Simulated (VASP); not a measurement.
CaHCl in VASP 6.6.1, single-point calculation

INCAR

```
ISIF = 2
IBRION = -1
LASPH = .TRUE.
SIGMA = 0.02
ALGO = Normal
METAGGA = SCAN
NBANDS = 27
PREC = Accurate
ENCUT = 520
LCHARG = .FALSE.
NELM = 120
LREAL = .FALSE.
EDIFF = 1E-7
LWAVE = .FALSE.
ISMEAR = -1
NSW = 0
```

KPOINTS

```
KPOINTS created by Atomic Simulation Environment
0
Gamma
4 4 3
0 0 0
```

POSCAR

```
Ca H  Cl
 1.0000000000000000
     3.7989685084999998    0.0000000000000000    0.0000000000000000
     0.0000000000000000    3.7989685084999998    0.0000000000000000
     0.0000000000000000    0.0000000000000000    6.5367044275000001
 Ca  H   Cl
   2   2   2
Cartesian
  0.0000000000000000  1.8994842542499999  1.2789377519862100
  1.8994842542499999  0.0000000000000000  5.2577666755137891
 -0.0000000000000000  0.0000000000000000  0.0000000000000000
  1.8994842542499999  1.8994842542499999  0.0000000000000000
  0.0000000000000000  1.8994842542499999  4.2440094903190628
  1.8994842542499999 -0.0000000000000000  2.2926949371809364
```

The recommended PBE PAW datasets give the neutral cell 36 valence electrons.

Command

```
mpirun -np 1 vasp_std
```

OSZICAR

```
N       E                     dE             d eps       ncg     rms          rms(c)
DAV:   1     0.290548617879E+03    0.29055E+03   -0.17534E+04   648   0.128E+03
DAV:   2    -0.352397867789E+02   -0.32579E+03   -0.31831E+03   780   0.362E+02
DAV:   3    -0.590453005139E+02   -0.23806E+02   -0.23690E+02   983   0.858E+01
DAV:   4    -0.604331726171E+02   -0.13879E+01   -0.13821E+01  1066   0.167E+01
DAV:   5    -0.604713309073E+02   -0.38158E-01   -0.38154E-01   952   0.203E+00    0.746E+00
DAV:   6    -0.526781162926E+02    0.77932E+01   -0.31716E+00   972   0.127E+01    0.523E+00
DAV:   7    -0.523450928440E+02    0.33302E+00   -0.17737E+00   842   0.670E+00    0.137E+00
DAV:   8    -0.523624979327E+02   -0.17405E-01   -0.20438E-01   864   0.233E+00    0.666E-01
DAV:   9    -0.523622287751E+02    0.26916E-03   -0.98845E-03   917   0.555E-01    0.393E-01
DAV:  10    -0.523613464351E+02    0.88234E-03   -0.47112E-03   936   0.448E-01    0.857E-02
DAV:  11    -0.523614658205E+02   -0.11939E-03   -0.38392E-04   861   0.122E-01    0.386E-02
DAV:  12    -0.523614925157E+02   -0.26695E-04   -0.29350E-05   984   0.345E-02    0.178E-02
DAV:  13    -0.523614692923E+02    0.23223E-04   -0.10749E-05   813   0.192E-02    0.524E-03
DAV:  14    -0.523614686337E+02    0.65861E-06   -0.12117E-06   856   0.720E-03    0.113E-03
DAV:  15    -0.523614656119E+02    0.30218E-05   -0.14704E-07   661   0.229E-03    0.450E-04
DAV:  16    -0.523614658334E+02   -0.22152E-06   -0.15149E-08   504   0.795E-04    0.257E-04
DAV:  17    -0.523614662719E+02   -0.43846E-06   -0.54151E-09   464   0.483E-04    0.611E-05
DAV:  18    -0.523614665063E+02   -0.23441E-06   -0.24337E-09   447   0.292E-04    0.217E-05
DAV:  19    -0.523614665065E+02   -0.15370E-09   -0.13305E-09   439   0.197E-04
   1 F= -.52361467E+02 E0= -.52361467E+02  d E =-.253751E-13
```

From OUTCAR

```
k-points           NKPTS =     12   k-points in BZ     NKDIM =     12   number of bands    NBANDS=     27

   NELECT =      36.0000    total number of electrons

   dimension x,y,z NGX =    28 NGY =   28 NGZ =   50
   dimension x,y,z NGXF=    56 NGYF=   56 NGZF=  100

  energy-cutoff  :      520.00
  volume of cell :       94.34
      direct lattice vectors                 reciprocal lattice vectors
     3.798968508  0.000000000  0.000000000     0.263229347  0.000000000  0.000000000
     0.000000000  3.798968508  0.000000000     0.000000000  0.263229347  0.000000000
     0.000000000  0.000000000  6.536704428     0.000000000  0.000000000  0.152982288

 k-points in reciprocal lattice and weights: KPOINTS created by Atomic Simulation Env
   0.00000000  0.00000000  0.00000000       0.021
   0.25000000  0.00000000  0.00000000       0.083
   0.50000000  0.00000000  0.00000000       0.042
   0.25000000  0.25000000  0.00000000       0.083
   0.50000000  0.25000000  0.00000000       0.083
   0.50000000  0.50000000  0.00000000       0.021
   0.00000000  0.00000000  0.33333333       0.042
   0.25000000  0.00000000  0.33333333       0.167
   ...

 E-fermi :   2.5191

 k-point     1 :       0.0000    0.0000    0.0000
  band No.  band energies     occupation
      1     -38.2907      2.00000
      2     -38.2695      2.00000
      3     -18.5108      2.00000
      4     -18.3749      2.00000
      5     -18.3749      2.00000
      6     -18.3414      2.00000
      7     -18.3227      2.00000
      8     -18.3227      2.00000
      9     -13.3531      2.00000
     10     -12.5926      2.00000
     11      -2.2706      2.00000
     12      -0.6819      2.00000
     13      -0.6819      2.00000
     14      -0.2071      2.00000
     15       0.4224      2.00000
     16       0.4224      2.00000
     17       0.6160      2.00000
     18       1.9177      2.00000
     19       6.8162      0.00000
     20       7.5737      0.00000
     21       7.9905      0.00000
     22       7.9905      0.00000
     23       8.7645      0.00000
     24       8.7920      0.00000
     25       9.2388      0.00000
     26       9.3627      0.00000
     27       9.5974      0.00000

 k-point     2 :       0.2500    0.0000    0.0000
  band No.  band energies     occupation
      1     -38.2835      2.00000
      2     -38.2686      2.00000
      3     -18.4799      2.00000
      4     -18.4680      2.00000
      5     -18.4121      2.00000
      6     -18.3596      2.00000
      7     -18.3372      2.00000
      8     -18.3227      2.00000
      9     -13.1330      2.00000
     10     -12.5841      2.00000
     11      -1.8352      2.00000
     12      -1.6060      2.00000
     13      -0.9421      2.00000
     14      -0.5839      2.00000
     15       0.0917      2.00000
     16       0.1682      2.00000
     17       1.3946      2.00000
     18       1.8354      2.00000
     19       7.1842      0.00000
     20       7.5078      0.00000
     21       7.6543      0.00000
     22       7.7776      0.00000
     23       8.9089      0.00000
     24       9.1603      0.00000
     25       9.2844      0.00000
     26       9.3869      0.00000
     27      10.1311      0.00000

 ...

  Total        1.4424835      1.4424835      2.0701457      0.0000000      0.0000000      0.0000000
  in kB       24.4980326     24.4980326     35.1577645      0.0000000      0.0000000      0.0000000
  external PRESSURE =      28.0512766 kB  Pullay stress =       0.0000000 kB

 POSITION                                       TOTAL-FORCE (eV/Angst)
 -----------------------------------------------------------------------------------
      0.00000      1.89948      1.27894         0.000000     -0.000000      0.005362
      1.89948      0.00000      5.25777        -0.000000     -0.000000     -0.005362
      0.00000      0.00000      0.00000        -0.000000     -0.000000      0.000000
      1.89948      1.89948      0.00000        -0.000000     -0.000000      0.000000
      0.00000      1.89948      4.24401        -0.000000      0.000000     -0.026673
      1.89948      0.00000      2.29269        -0.000000     -0.000000      0.026673
 -----------------------------------------------------------------------------------
    total drift:                                0.000000      0.000000      0.000000

  FREE ENERGIE OF THE ION-ELECTRON SYSTEM (eV)
  ---------------------------------------------------
  free  energy   TOTEN  =       -52.3614665065 eV

  energy  without entropy=      -52.3614665065  energy(sigma->0) =      -52.36146651
```

It converged. Results: gap between bands v and c on the k mesh 4.44 eV; least direct gap on the k mesh 4.44 eV; pressure 2.8 GPa; largest force 0.03 eV/Å. Band v is the last that the valence electrons fill when counted band by band, and c is the next.

On sound settings PBE gives a gap of 3.86 eV on its mesh and a pressure of 3.8 GPa for the intended cell.

The run took about 94 s on one core of a shared host (Intel Xeon Platinum 8488C) and held 0.21 GiB at most.
